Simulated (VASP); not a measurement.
# MnCo (Pm-3m) in VASP: notebook

MnCo is run at these levels: PBEsol; tasks: single point.

All numbers are computed with VASP 6.6.1; they aren't measurements. Logs are shortened: lines on timing, memory, paths and dates and some standing lists are left out, and cuts for length are marked.

### Step 1. The cell of the first run

It takes space group Pm-3m (No. 221, cubic). The conventional cell has a = 2.775 Å, b = 2.775 Å, c = 2.775 Å, α = 90.00°, β = 90.00°, γ = 90.00°. Mn (site symmetry m-3m) has 8 Co at 2.40 Å and 6 Mn at 2.78 Å within 3.2 Å. Within 3.2 Å of Co (site symmetry m-3m) lie 8 Mn at 2.40 Å and 6 Co at 2.78 Å.

### Step 2. Single point, PBEsol, collinear spin, ferrimagnetic start

Input file INCAR:

```
SYSTEM = MnCo
PREC = Accurate
ENCUT = 600
EDIFF = 1E-6
ISMEAR = 1
SIGMA = 0.1
LREAL = .False.
LASPH = .True.
NELM = 200
ALGO = Normal
ISIF = 2
LWAVE = .False.
LCHARG = .False.
ISPIN = 2
MAGMOM = 2.8 -1.8
LORBIT = 11
LMAXMIX = 4
GGA = PS
NBANDS = 22
GGA_COMPAT = .False.
```

Input file KPOINTS:

```
Automatic mesh
0
Gamma
  8 8 8
  0 0 0
```

Input file POSCAR:

```
MnCo
1.0
    2.7753794745      0.0000000000      0.0000000000
    0.0000000000      2.7753794745      0.0000000000
    0.0000000000      0.0000000000      2.7753794745
Mn Co
1 1
Direct
    0.0000000000      0.0000000000      0.0000000000
    0.5000000000      0.5000000000      0.5000000000
```

Potentials or basis: VASP PAW PBE potentials, release 64 (Mn_pv, Co).

On the command line:

```console
$ cat potpaw_PBE.64/Mn_pv/POTCAR potpaw_PBE.64/Co/POTCAR > POTCAR
$ mpirun -np 1 vasp_std > vasp.out
```

OUTCAR:

```text
SYSTEM = MnCo
   PREC = Accurate
   ENCUT = 600
   EDIFF = 1E-6
   ISMEAR = 1
   LREAL = .False.
   LASPH = .True.
   NELM = 200
   ISIF = 2
   ISPIN = 2
   LORBIT = 11
   GGA = PS

 ion  position               nearest neighbor table
   1  0.000  0.000  0.000-   2 2.40   2 2.40   2 2.40   2 2.40   2 2.40   2 2.40   2 2.40   2 2.40

   2  0.500  0.500  0.500-   1 2.40   1 2.40   1 2.40   1 2.40   1 2.40   1 2.40   1 2.40   1 2.40

  LATTYP: Found a simple cubic cell.
 ALAT       =     2.7753794745

  Lattice vectors:

 A1 = (   2.7753794745,   0.0000000000,   0.0000000000)
 A2 = (   0.0000000000,   2.7753794745,   0.0000000000)
 A3 = (   0.0000000000,   0.0000000000,   2.7753794745)

Analysis of symmetry for initial positions (statically):
=====================================================================
 Subroutine PRICEL returns:
 Original cell was already a primitive cell.

 Routine SETGRP: Setting up the symmetry group for a
 simple cubic supercell.

 Subroutine GETGRP returns: Found 48 space group operations
 (whereof 48 operations were pure point group operations)
 out of a pool of 48 trial point group operations.

The static configuration has the point symmetry O_h .

Analysis of symmetry for dynamics (positions and initial velocities):
=====================================================================
 Subroutine PRICEL returns:
 Original cell was already a primitive cell.

 Routine SETGRP: Setting up the symmetry group for a
 simple cubic supercell.

 Subroutine GETGRP returns: Found 48 space group operations
 (whereof 48 operations were pure point group operations)
 out of a pool of 48 trial point group operations.

The dynamic configuration has the point symmetry O_h .

Analysis of structural, dynamic, and magnetic symmetry:
=====================================================================
 Subroutine PRICEL returns:
 Original cell was already a primitive cell.

 Routine SETGRP: Setting up the symmetry group for a
 simple cubic supercell.

 Subroutine GETGRP returns: Found 48 space group operations
 (whereof 48 operations were pure point group operations)
 out of a pool of 48 trial point group operations.

The overall configuration has the point symmetry O_h .

 Subroutine INISYM returns: Found 48 space group operations
 (whereof 48 operations are pure point group operations),
 and found     1 'primitive' translations

----------------------------------------------------------------------------------------

                                     Primitive cell

  volume of cell :      21.3780

  direct lattice vectors                    reciprocal lattice vectors
     2.775379475  0.000000000  0.000000000     0.360311089  0.000000000  0.000000000
     0.000000000  2.775379475  0.000000000     0.000000000  0.360311089  0.000000000
     0.000000000  0.000000000  2.775379475     0.000000000  0.000000000  0.360311089

  length of vectors
     2.775379475  2.775379475  2.775379475     0.360311089  0.360311089  0.360311089

  position of ions in fractional coordinates (direct lattice)
     0.000000000  0.000000000  0.000000000
     0.500000000  0.500000000  0.500000000

  ion indices of the primitive-cell ions
   primitive index   ion index
                 1           1
                 2           2

----------------------------------------------------------------------------------------

 KPOINTS: Automatic mesh

Automatic generation of k-mesh.
 Grid dimensions read from file:
 generate k-points for:    8    8    8

 Generating k-lattice:

  Cartesian coordinates                     Fractional coordinates (reciprocal lattice)
     0.045038886  0.000000000  0.000000000     0.125000000  0.000000000  0.000000000
     0.000000000  0.045038886  0.000000000     0.000000000  0.125000000  0.000000000
     0.000000000  0.000000000  0.045038886     0.000000000  0.000000000  0.125000000

  Length of vectors
     0.045038886  0.045038886  0.045038886

  Shift w.r.t. Gamma in fractional coordinates (k-lattice)
     0.000000000  0.000000000  0.000000000

 Subroutine IBZKPT returns following result:
 ===========================================

 Found     35 irreducible k-points:

 Following reciprocal coordinates:
            Coordinates               Weight
  0.000000  0.000000  0.000000      1.000000
  0.125000  0.000000  0.000000      6.000000
  0.250000  0.000000  0.000000      6.000000
  0.375000  0.000000  0.000000      6.000000
  0.500000  0.000000  0.000000      3.000000
  0.125000  0.125000  0.000000     12.000000
[... 16 lines left out ...]
  0.375000  0.375000  0.125000     24.000000
  0.500000  0.375000  0.125000     24.000000
 [... further k-points ...]
   k-points           NKPTS =     35   k-points in BZ     NKDIM =     35   number of bands    NBANDS=     22
   number of dos      NEDOS =    301   number of ions     NIONS =      2
   total plane-waves  NPLWV =  13824
   dimension x,y,z NGX =    24 NGY =   24 NGZ =   24
   dimension x,y,z NGXF=    48 NGYF=   48 NGZF=   48
   ions per type =               1   1
   NGX,Y,Z   is equivalent  to a cutoff of  14.38, 14.38, 14.38 a.u.
   NGXF,Y,Z  is equivalent  to a cutoff of  28.75, 28.75, 28.75 a.u.
 SYSTEM =  MnCo
   PREC   = accura    normal or accurate (medium, high low for compatibility)
   ISTART =      0    job   : 0-new  1-cont  2-samecut
   ICHARG =      2    charge: 1-file 2-atom 10-const
   ISPIN  =      2    spin polarized calculation?
   LNONCOLLINEAR =      F non collinear calculations
   LSORBIT =      F    spin-orbit coupling
   LASPH  =      T    aspherical Exc in radial PAW
   ENCUT  =  600.0 eV  44.10 Ry    6.64 a.u.   5.54  5.54  5.54*2*pi/ulx,y,z
   NELM   =    200;   NELMIN=  2; NELMDL= -5     # of ELM steps
   EDIFF  = 0.1E-05   stopping-criterion for ELM
   LREAL  =      F    real-space projection
[... 7 lines left out ...]
   TEBEG  =    0.0;   TEEND  =   0.0 temperature during run
   PSTRESS=    0.0 pullay stress
   NELECT =      22.0000    total number of electrons
   NUPDOWN=      -1.0000    fix difference up-down
   EMIN   =  10.00;   EMAX   =-10.00  energy-range for DOS
   EFERMI =   0.00;   METHOD = LEGACY
   ISMEAR =     1;   SIGMA  =   0.10  broadening in eV -4-tet -1-fermi 0-gaus
   EFERMI_NEDOS =   21; number of points for ismear=-14 and -15
   IALGO  =     38    algorithm
   IMIX   =      4    mixing-type and parameters
     AMIX     =   0.40;   BMIX     =  1.00
     AMIX_MAG =   1.60;   BMIX_MAG =  1.00
  volume/ion in A,a.u.               =      10.69        72.13
  Fermi-wavevector in a.u.,A,eV,Ry     =   1.652824  3.123385 37.168778  2.731828
  Thomas-Fermi vector in A             =   2.741367
   LORBIT       =     11    0 simple, 1 ext, 2 COOP (PROOUT), +10 PAW based schemes
   GGA     = PS    functional components
   LHFCALC =     F    Hartree Fock is set to
   AEXX    =    0.0000 exact exchange contribution
   IVDW    =     0    specifies the selected vdW correction
   LEPSILON=     F    determine dielectric tensor
   LRPA    =     F    only Hartree local field effects (RPA)
 spin polarized calculation
 Methfessel and Paxton  Order N= 1 SIGMA  =   0.10
  energy-cutoff  :      600.00
  volume of cell :       21.38
 maximum number of plane-waves:       739
 NGX is ok and might be reduce to    24
   NGX = 11   NGY = 11   NGZ = 11

 number of electron      22.0000001 magnetization      -0.0036086

 number of electron      22.0000001 magnetization       0.0010188

 Free energy of the ion-electron system (eV)
  ---------------------------------------------------
  ext. energy  EPLUGINS =         0.00000000
  ---------------------------------------------------
  free energy    TOTEN  =       -16.70155703 eV

  energy without entropy =      -16.70068420  energy(sigma->0) =      -16.70126609

 E-fermi :  10.4564     XC(G=0): -13.9532

 val. band max:       10.4509178242   @ k =   0.2500   0.2500   0.2500
 cond. band min:      10.4620079605   @ k =   0.5000   0.3750   0.0000
 fundamental gap:      0.0110901362
 Fermi energy:        10.4564180690

 spin component 1

 k-point     1 :       0.0000    0.0000    0.0000
  band No.  band energies     occupation
      1     -37.4271      1.00000
      2     -37.4271      1.00000
      3     -37.4271      1.00000
      4       1.6337      1.00000
      5       5.9104      1.00000
      6       5.9104      1.00000
[... 14 lines left out ...]
     21      35.2680      0.00000
     22      35.2680      0.00000

 k-point     2 :       0.1250    0.0000    0.0000
  band No.  band energies     occupation
      1     -37.4479      1.00000
      2     -37.4258      1.00000
      3     -37.4258      1.00000
      4       1.9744      1.00000
      5       6.0572      1.00000
      6       6.0691      1.00000
[... 542 lines left out ...]
 k-point    24 :       0.5000    0.3750    0.1250
  band No.  band energies     occupation
      1     -37.5496      1.00000
      2     -37.5279      1.00000
      3     -37.4268      1.00000
      4       5.8734      1.00000
      5       6.0697      1.00000
      6       7.5109      1.00000
[... 14 lines left out ...]
     21      31.7219      0.00000
     22      36.4538      0.00000

 [... further k-points ...]

 spin component 2

 k-point     1 :       0.0000    0.0000    0.0000
  band No.  band energies     occupation
      1     -37.4274      1.00000
      2     -37.4274      1.00000
      3     -37.4274      1.00000
      4       1.6339      1.00000
      5       5.9107      1.00000
      6       5.9107      1.00000
[... 14 lines left out ...]
     21      35.2678      0.00000
     22      35.2678      0.00000

 k-point     2 :       0.1250    0.0000    0.0000
  band No.  band energies     occupation
      1     -37.4482      1.00000
      2     -37.4260      1.00000
      3     -37.4260      1.00000
      4       1.9746      1.00000
      5       6.0575      1.00000
      6       6.0694      1.00000
[... 542 lines left out ...]
 k-point    24 :       0.5000    0.3750    0.1250
  band No.  band energies     occupation
      1     -37.5499      1.00000
      2     -37.5281      1.00000
      3     -37.4271      1.00000
      4       5.8740      1.00000
      5       6.0698      1.00000
      6       7.5114      1.00000
[... 14 lines left out ...]
     21      31.7222      0.00000
     22      36.4540      0.00000

 [... further k-points ...]

------------------------ aborting loop because EDIFF is reached ----------------------------------------

  FORCE on cell =-STRESS in cart. coord.  units (eV):
  Direction    XX          YY          ZZ          XY          YZ          ZX
  --------------------------------------------------------------------------------------
  -------------------------------------------------------------------------------------
  Total       -1.3837786     -1.3837786     -1.3837786      0.0000000      0.0000000      0.0000000
  in kB     -103.7074751   -103.7074751   -103.7074751      0.0000000      0.0000000      0.0000000
  external PRESSURE =    -103.7074751 kB  Pullay stress =       0.0000000 kB

 VOLUME and BASIS-vectors are now :
 -----------------------------------------------------------------------------
  energy-cutoff  :      600.00
  volume of cell :       21.38
      direct lattice vectors                 reciprocal lattice vectors
     2.775379475  0.000000000  0.000000000     0.360311089  0.000000000  0.000000000
     0.000000000  2.775379475  0.000000000     0.000000000  0.360311089  0.000000000
     0.000000000  0.000000000  2.775379475     0.000000000  0.000000000  0.360311089

 POSITION                                       TOTAL-FORCE (eV/Angst)
 -----------------------------------------------------------------------------------
      0.00000      0.00000      0.00000         0.000000      0.000000      0.000000
      1.38769      1.38769      1.38769         0.000000      0.000000      0.000000
 -----------------------------------------------------------------------------------
    total drift:                                0.000000      0.000000     -0.000000

  FREE ENERGIE OF THE ION-ELECTRON SYSTEM (eV)
  ---------------------------------------------------
  free  energy   TOTEN  =       -16.7015570320 eV

  energy  without entropy=      -16.7006841999  energy(sigma->0) =      -16.70126609

 total charge

# of ion       s       p       d       tot
------------------------------------------
    1        0.394   6.365   5.119  11.878
    2        0.524   0.583   7.328   8.434
--------------------------------------------------
tot          0.918   6.949  12.446  20.312

 magnetization (x)

# of ion       s       p       d       tot
------------------------------------------
    1        0.000  -0.000   0.000   0.000
    2        0.000   0.000   0.001   0.001
--------------------------------------------------
tot          0.000  -0.000   0.001   0.001
```

Wall time 80 s (1 thread of Intel Xeon (Emerald Rapids), shared host); peak memory 0.17 GiB.

Results:

| Property | Result |
| --- | --- |
| Free energy | -16.7016 eV |
| Pressure | -10.4 GPa |
| Band gap on the k mesh | zero (filled and empty bands overlap) |
| Net moment | 0.00 μB per cell |
| Valence electrons inside the program's atomic spheres | Mn 11.88; Co 8.43 |

Levels at points of the mesh, in eV from the Fermi level:
Spin up:
```csv
k point,band 8,band 9,band 10,band 11,band 12,band 13,band 14,band 15
"(0.00, 0.00, 0.00)",-1.80,-1.80,0.01,0.01,1.20,1.20,1.20,10.33
"(0.50, 0.00, 0.00)",-1.64,-1.64,-0.91,-0.86,-0.86,0.22,0.61,1.90
"(0.50, 0.50, 0.00)",-0.33,-0.25,0.17,0.48,0.48,0.88,1.44,1.44
"(0.50, 0.50, 0.50)",-2.88,-2.88,-0.29,-0.29,0.94,0.94,9.21,9.21
```
Spin down:
```csv
k point,band 8,band 9,band 10,band 11,band 12,band 13,band 14,band 15
"(0.00, 0.00, 0.00)",-1.80,-1.80,0.01,0.01,1.20,1.20,1.20,10.33
"(0.50, 0.00, 0.00)",-1.64,-1.64,-0.91,-0.86,-0.86,0.22,0.61,1.90
"(0.50, 0.50, 0.00)",-0.33,-0.25,0.17,0.48,0.48,0.88,1.44,1.44
"(0.50, 0.50, 0.50)",-2.88,-2.88,-0.29,-0.29,0.93,0.93,9.21,9.21
```

Caveat: the cell stands under tension; the moments typed at the start vanished in this run; the PAW data sets were made with another functional, which shifts forces and pressure a little.

### Step 3. Single point, PBEsol, collinear spin, ferrimagnetic start

This run uses another cell than the first one, of 11.15 Å³/atom.

Input file INCAR:

```
SYSTEM = MnCo
ALGO = Normal ; EDIFF = 1E-6
ENCUT = 600 ; GGA = PS
GGA_COMPAT = .False. ; ISIF = 2
ISMEAR = 1 ; ISPIN = 2
LASPH = .True. ; LCHARG = .False.
LMAXMIX = 4 ; LORBIT = 11
LREAL = .False. ; LWAVE = .False.
MAGMOM = 2.8 -1.8 ; NBANDS = 22
NELM = 200 ; PREC = Accurate
SIGMA = 0.1
```

Input file KPOINTS:

```
k-points
0
Gamma
  8 8 8
  0 0 0
```

Input file POSCAR:

```
MnCo
1.0
    2.8150331101      0.0000000000      0.0000000000
    0.0000000000      2.8150331101      0.0000000000
    0.0000000000      0.0000000000      2.8150331101
Mn Co
1 1
Direct
    0.0000000000      0.0000000000      0.0000000000
    0.5000000000      0.5000000000      0.5000000000
```

Potentials or basis: VASP PAW PBE potentials, release 64 (Mn_pv, Co).

On the command line:

```console
$ cat potpaw_PBE.64/Mn_pv/POTCAR potpaw_PBE.64/Co/POTCAR > POTCAR
$ mpirun -np 1 vasp_std > vasp.out
```

It took 53 s on 1 thread of Intel Xeon 8481C, shared host; peak memory 0.17 GiB.

It converged, with:

* Free energy: -16.6100 eV
* Pressure: -15.7 GPa
* Net moment: 0.31 μB per cell
* Site moments: Mn +0.96; Co -0.68 μB
* Valence electrons inside the program's atomic spheres: Mn 11.80; Co 8.35

Levels at points of the mesh, in eV from the Fermi level:
Spin up:
| k point | band 9 | band 10 | band 11 | band 12 | band 13 | band 14 |
| --- | --- | --- | --- | --- | --- | --- |
| (0.00, 0.00, 0.00) | -1.78 | -0.05 | -0.05 | 0.86 | 0.86 | 0.86 |
| (0.50, 0.00, 0.00) | -1.40 | -1.28 | -1.28 | -0.68 | -0.31 | 0.83 |
| (0.50, 0.50, 0.00) | -0.10 | 0.04 | 0.34 | 0.35 | 0.35 | 1.14 |
| (0.50, 0.50, 0.50) | -2.78 | 0.08 | 0.08 | 0.39 | 0.39 | 8.80 |
Spin down:
```
           k point  band 9  band 10  band 11  band 12  band 13  band 14
(0.00, 0.00, 0.00)   -1.86     0.00     0.00     1.36     1.36     1.36
(0.50, 0.00, 0.00)   -1.61    -1.22    -0.42    -0.42     0.09     0.65
(0.50, 0.50, 0.00)   -0.51     0.34     0.43     0.43     1.27     1.50
(0.50, 0.50, 0.50)   -2.48    -0.85    -0.85     1.32     1.32     8.82
```

Caveat: the cell stands under tension; the PAW data sets were made with another functional, which shifts forces and pressure a little.
